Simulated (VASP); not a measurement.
# RbLaS2 (R-3m) in VASP: single point with BLYP+D3(BJ)

Aim: the single point of RbLaS2 with BLYP+D3(BJ).

Program: VASP 6.6.1. These are calculated values, not measurements. Logs are shortened: lines on timing, memory, paths and dates and some standing lists are left out, and cuts for length are marked.

## 1. The cell of the first run

It takes space group R-3m (No. 166, trigonal). Conventional cell: a = 4.281 Å, b = 4.281 Å, c = 22.655 Å, α = 90.00°, β = 90.00°, γ = 120.00°. Within 4.6 Å of Rb (site symmetry -3m) lie 6 S at 3.34 Å and 6 Rb at 4.28 Å and 6 La at 4.51 Å. La (site symmetry -3m) has 6 S at 2.91 Å within 3.8 Å. Within 4.0 Å of S (site symmetry 3m) lie 3 La at 2.91 Å and 3 Rb at 3.34 Å and 3 S at 3.94 Å.

## 2. Single point, BLYP+D3(BJ)

INCAR

```
PREC = Accurate ; ENCUT = 520
EDIFF = 1E-6 ; ISMEAR = 0
SIGMA = 0.02 ; LREAL = F
LASPH = T ; NELM = 80
ALGO = Normal ; ISIF = 2
LWAVE = F ; LCHARG = F
GGA = B5 ; ALDAX = 1.0
AGGAX = 1.0 ; AGGAC = 1.0
ALDAC = 0.0 ; IVDW = 12
VDW_S6 = 1.0 ; VDW_S8 = 2.6996
VDW_A1 = 0.4298 ; VDW_A2 = 4.2359
NBANDS = 24
```

KPOINTS

```
Automatic mesh
0
Gamma
  6 6 6
```

POSCAR

```
RbLaS2
1.0
    2.1405172001      1.2358281817      7.5516620177
   -2.1405172001      1.2358281817      7.5516620177
    0.0000000000     -2.4716563634      7.5516620177
Rb La S
1 1 2
Direct
    0.0000000000      0.0000000000      0.0000000000
    0.5000000000      0.5000000000      0.5000000000
    0.2344393225      0.2344393225      0.2344393225
    0.7655606775      0.7655606775      0.7655606775
```

Potentials or basis: VASP PAW PBE potentials, release 64 (Rb_sv, La, S).

Launch:

```
$ cat potpaw_PBE.64/Rb_sv/POTCAR potpaw_PBE.64/La/POTCAR potpaw_PBE.64/S/POTCAR > POTCAR
$ mpirun -np 1 vasp_std > vasp.out
```

OUTCAR:

```text
PREC = Accurate
   ENCUT = 520
   EDIFF = 1E-6
   ISMEAR = 0
   LREAL = F
   LASPH = T
   NELM = 80
   ISIF = 2
   GGA = B5
   IVDW = 12
 IVDW          = 12

 ion  position               nearest neighbor table
   1  0.000  0.000  0.000-   4 3.34   4 3.34   3 3.34   3 3.34   4 3.34   3 3.34   2 4.51   2 4.51
                             2 4.51   2 4.51   2 4.51   2 4.51
   2  0.500  0.500  0.500-   3 2.91   3 2.91   4 2.91   4 2.91   3 2.91   4 2.91   1 4.51   1 4.51
                             1 4.51   1 4.51   1 4.51   1 4.51
   3  0.234  0.234  0.234-   2 2.91   2 2.91   2 2.91   1 3.34   1 3.34   1 3.34
   4  0.766  0.766  0.766-   2 2.91   2 2.91   2 2.91   1 3.34   1 3.34   1 3.34

  LATTYP: Found a trigonal (rhomboedric) cell.
 ALAT       =     7.9458595764
 COS(alpha) =     0.8548604848

  Lattice vectors:

 A1 = (   2.1405172001,   1.2358281817,   7.5516620177)
 A2 = (  -2.1405172001,   1.2358281817,   7.5516620177)
 A3 = (   0.0000000000,  -2.4716563634,   7.5516620177)

Analysis of symmetry for initial positions (statically):
=====================================================================
 Subroutine PRICEL returns:
 Original cell was already a primitive cell.

 Routine SETGRP: Setting up the symmetry group for a
 trigonal (rhombohedral) supercell.

 Subroutine GETGRP returns: Found 12 space group operations
 (whereof 12 operations were pure point group operations)
 out of a pool of 12 trial point group operations.

The static configuration has the point symmetry D_3d.

Analysis of symmetry for dynamics (positions and initial velocities):
=====================================================================
 Subroutine PRICEL returns:
 Original cell was already a primitive cell.

 Routine SETGRP: Setting up the symmetry group for a
 trigonal (rhombohedral) supercell.

 Subroutine GETGRP returns: Found 12 space group operations
 (whereof 12 operations were pure point group operations)
 out of a pool of 12 trial point group operations.

The dynamic configuration has the point symmetry D_3d.

 Subroutine INISYM returns: Found 12 space group operations
 (whereof 12 operations are pure point group operations),
 and found     1 'primitive' translations

----------------------------------------------------------------------------------------

                                     Primitive cell

  volume of cell :     119.8590

  direct lattice vectors                    reciprocal lattice vectors
     2.140517200  1.235828182  7.551662018     0.233588406  0.134862329  0.044140394
    -2.140517200  1.235828182  7.551662018    -0.233588406  0.134862329  0.044140394
     0.000000000 -2.471656363  7.551662018     0.000000000 -0.269724658  0.044140394

  length of vectors
     7.945859576  7.945859576  7.945859576     0.273312578  0.273312578  0.273312578

  position of ions in fractional coordinates (direct lattice)
     0.000000000  0.000000000  0.000000000
     0.500000000  0.500000000  0.500000000
     0.234439323  0.234439323  0.234439323
     0.765560677  0.765560677  0.765560677

  ion indices of the primitive-cell ions
   primitive index   ion index
                 1           1
                 2           2
                 3           3
                 4           4

----------------------------------------------------------------------------------------

 KPOINTS: Automatic mesh

Automatic generation of k-mesh.
 Grid dimensions read from file:
 generate k-points for:    6    6    6

 Generating k-lattice:

  Cartesian coordinates                     Fractional coordinates (reciprocal lattice)
     0.038931401  0.022477055  0.007356732     0.166666667  0.000000000  0.000000000
    -0.038931401  0.022477055  0.007356732     0.000000000  0.166666667  0.000000000
     0.000000000 -0.044954110  0.007356732     0.000000000  0.000000000  0.166666667

  Length of vectors
     0.045552096  0.045552096  0.045552096

  Shift w.r.t. Gamma in fractional coordinates (k-lattice)
     0.000000000  0.000000000  0.000000000

 Subroutine IBZKPT returns following result:
 ===========================================

 Found     32 irreducible k-points:

 Following reciprocal coordinates:
            Coordinates               Weight
  0.000000  0.000000  0.000000      1.000000
  0.166667 -0.000000  0.000000      6.000000
  0.333333 -0.000000  0.000000      6.000000
  0.500000  0.000000  0.000000      3.000000
  0.166667  0.166667  0.000000      6.000000
  0.333333  0.166667  0.000000     12.000000
[... 16 lines left out ...]
  0.500000  0.500000  0.166667      6.000000
 -0.333333  0.500000  0.166667     12.000000
 [... further k-points ...]
   k-points           NKPTS =     32   k-points in BZ     NKDIM =     32   number of bands    NBANDS=     24
   number of dos      NEDOS =    301   number of ions     NIONS =      4
   total plane-waves  NPLWV = 216000
   dimension x,y,z NGX =    60 NGY =   60 NGZ =   60
   dimension x,y,z NGXF=   120 NGYF=  120 NGZF=  120
   ions per type =               1   1   2
   NGX,Y,Z   is equivalent  to a cutoff of  12.55, 12.55, 12.55 a.u.
   NGXF,Y,Z  is equivalent  to a cutoff of  25.11, 25.11, 25.11 a.u.
 SYSTEM =  unknown system
   PREC   = accura    normal or accurate (medium, high low for compatibility)
   ISTART =      0    job   : 0-new  1-cont  2-samecut
   ICHARG =      2    charge: 1-file 2-atom 10-const
   ISPIN  =      1    spin polarized calculation?
   LNONCOLLINEAR =      F non collinear calculations
   LSORBIT =      F    spin-orbit coupling
   LASPH  =      T    aspherical Exc in radial PAW
   ENCUT  =  520.0 eV  38.22 Ry    6.18 a.u.  14.77 14.77 14.77*2*pi/ulx,y,z
   NELM   =     80;   NELMIN=  2; NELMDL= -5     # of ELM steps
   EDIFF  = 0.1E-05   stopping-criterion for ELM
   LREAL  =      F    real-space projection
   EDIFFG = 0.1E-04   stopping-criterion for IOM
   NSW    =      0    number of steps for IOM
   IBRION =     -1    ionic relax: 0-MD 1-quasi-New 2-CG
   NFREE  =      0    steps in history (QN), initial steepest desc. (CG)
   ISIF   =      2    stress and relaxation
   ISYM   =      2    0-nonsym 1-usesym 2-fastsym
   POTIM  = 0.5000    time-step for ionic-motion
   TEBEG  =    0.0;   TEEND  =   0.0 temperature during run
   PSTRESS=    0.0 pullay stress
   NELECT =      32.0000    total number of electrons
   NUPDOWN=      -1.0000    fix difference up-down
   EMIN   =  10.00;   EMAX   =-10.00  energy-range for DOS
   EFERMI =   0.00;   METHOD = LEGACY
   ISMEAR =     0;   SIGMA  =   0.02  broadening in eV -4-tet -1-fermi 0-gaus
   EFERMI_NEDOS =   21; number of points for ismear=-14 and -15
   IALGO  =     38    algorithm
   IMIX   =      4    mixing-type and parameters
     AMIX     =   0.40;   BMIX     =  1.00
     AMIX_MAG =   1.60;   BMIX_MAG =  1.00
  volume/ion in A,a.u.               =      29.96       202.21
  Fermi-wavevector in a.u.,A,eV,Ry     =   1.054147  1.992049 15.119154  1.111226
  Thomas-Fermi vector in A             =   2.189296
   LORBIT       =      0    0 simple, 1 ext, 2 COOP (PROOUT), +10 PAW based schemes
   GGA     = B5    functional components
   LHFCALC =     F    Hartree Fock is set to
   AEXX    =    0.0000 exact exchange contribution
   IVDW    =    12    specifies the selected vdW correction
   LEPSILON=     F    determine dielectric tensor
   LRPA    =     F    only Hartree local field effects (RPA)
 non-spin polarized calculation
 Gauss-broadening in eV      SIGMA  =   0.02
  energy-cutoff  :      520.00
  volume of cell :      119.86
 maximum number of plane-waves:      3250
   NGX = 29   NGY = 29   NGZ = 29

 number of electron      32.0000000 magnetization

 Free energy of the ion-electron system (eV)
  ---------------------------------------------------
  ext. energy  EPLUGINS =         0.00000000
  ---------------------------------------------------
  free energy    TOTEN  =       -19.87232067 eV

  energy without entropy =      -19.87232067  energy(sigma->0) =      -19.87232067

 E-fermi :   3.1343     XC(G=0):  -8.1788

 val. band max:        2.9501234195   @ k =   0.0000   0.0000   0.0000
 cond. band min:       5.6197110428   @ k =   0.5000   0.5000   0.0000
 fundamental gap:      2.6695876233
 Fermi energy:         3.1343285104

 k-point     1 :       0.0000    0.0000    0.0000
  band No.  band energies     occupation
      1     -27.9782      2.00000
      2     -22.4027      2.00000
      3     -11.9935      2.00000
      4     -11.5313      2.00000
      5     -11.5313      2.00000
      6      -7.6082      2.00000
[... 16 lines left out ...]
     23       7.0717      0.00000
     24       7.0991      0.00000

 k-point     2 :       0.1667   -0.0000    0.0000
  band No.  band energies     occupation
      1     -27.9702      2.00000
      2     -22.3961      2.00000
      3     -11.9384      2.00000
      4     -11.7065      2.00000
      5     -11.5571      2.00000
      6      -7.4648      2.00000
[... 16 lines left out ...]
     23       6.9306      0.00000
     24       6.9400      0.00000

 k-point     3 :       0.3333   -0.0000    0.0000
  band No.  band energies     occupation
      1     -27.9541      2.00000
      2     -22.3829      2.00000
      3     -12.0309      2.00000
      4     -11.8028      2.00000
      5     -11.6081      2.00000
      6      -7.5653      2.00000
[... 16 lines left out ...]
     23       6.8205      0.00000
     24       6.9548      0.00000
[... 514 lines left out ...]
 k-point    23 :       0.5000    0.5000    0.1667
  band No.  band energies     occupation
      1     -27.9541      2.00000
      2     -22.3829      2.00000
      3     -12.0324      2.00000
      4     -11.8029      2.00000
      5     -11.6082      2.00000
      6      -7.4023      2.00000
[... 16 lines left out ...]
     23       6.9105      0.00000
     24       6.9651      0.00000

 k-point    24 :      -0.3333    0.5000    0.1667
  band No.  band energies     occupation
      1     -27.9460      2.00000
      2     -22.3762      2.00000
      3     -12.0845      2.00000
      4     -11.7677      2.00000
      5     -11.7135      2.00000
      6      -7.4265      2.00000
[... 16 lines left out ...]
     23       6.8227      0.00000
     24       7.1015      0.00000

 [... further k-points ...]

------------------------ aborting loop because EDIFF is reached ----------------------------------------

 Edisp (eV)   -2.78486

 E8    (eV) :    -2.1410

  FORCE on cell =-STRESS in cart. coord.  units (eV):
  Direction    XX          YY          ZZ          XY          YZ          ZX
  --------------------------------------------------------------------------------------
  -------------------------------------------------------------------------------------
  Total      -0.04937    -0.04937    -0.01633     0.00000     0.00000     0.00000
  in kB      -0.65994    -0.65994    -0.21828     0.00000     0.00000     0.00000
  external pressure =       -0.51 kB  Pullay stress =        0.00 kB

 VOLUME and BASIS-vectors are now :
 -----------------------------------------------------------------------------
  energy-cutoff  :      520.00
  volume of cell :      119.86
      direct lattice vectors                 reciprocal lattice vectors
     2.140517200  1.235828182  7.551662018     0.233588406  0.134862329  0.044140394
    -2.140517200  1.235828182  7.551662018    -0.233588406  0.134862329  0.044140394
     0.000000000 -2.471656363  7.551662018     0.000000000 -0.269724658  0.044140394

 POSITION                                       TOTAL-FORCE (eV/Angst)
 -----------------------------------------------------------------------------------
      0.00000      0.00000      0.00000         0.000000     -0.000000      0.000000
      0.00000      0.00000     11.32749        -0.000000     -0.000000      0.000000
      0.00000      0.00000      5.31122         0.000000     -0.000000     -0.017397
      0.00000      0.00000     17.34377         0.000000      0.000000      0.017397
 -----------------------------------------------------------------------------------
    total drift:                               -0.000000     -0.000000     -0.000000

  FREE ENERGIE OF THE ION-ELECTRON SYSTEM (eV)
  ---------------------------------------------------
  free  energy   TOTEN  =       -22.6571809931 eV

  energy  without entropy=      -22.6571809931  energy(sigma->0) =      -22.65718099
```

Run time: 5 min. Hardware: 1 thread of AMD EPYC 9R45 (Zen 5), shared host; peak memory 0.48 GiB.

What came out:

| Item | Value |
| --- | --- |
| Free energy | -22.6572 eV |
| Pressure | -0.1 GPa |
| Largest force | 0.017 eV/Å |
| Band gap on the k mesh | 2.67 eV (least direct gap 2.85 eV) |
| Dispersion energy per atom | -0.696 eV |

Forces on the atoms (eV/Å):
```
Rb   0.000  0.000  0.000
La   0.000  0.000  0.000
S    0.000  0.000 -0.017
S    0.000  0.000  0.017
```

Levels at points of the mesh, in eV from the valence-band top:
```csv
k point,band 13,band 14,band 15,band 16,band 17,band 18,band 19,band 20
"(0.00, 0.00, 0.00)",-1.33,-0.16,0.00,0.00,3.54,3.72,3.72,3.84
"(0.50, 0.00, 0.00)",-0.94,-0.86,-0.57,-0.31,3.17,3.56,3.59,3.64
"(0.50, 0.50, 0.00)",-1.06,-0.68,-0.22,-0.18,2.67,3.57,3.59,3.68
"(0.50, 0.50, 0.50)",-1.27,-0.84,-0.11,-0.11,3.45,3.71,3.71,3.91
```

Caveat: the PAW data sets were made with another functional, which shifts forces and pressure a little; spin-orbit coupling is left out, which moves the levels of the heavy elements.
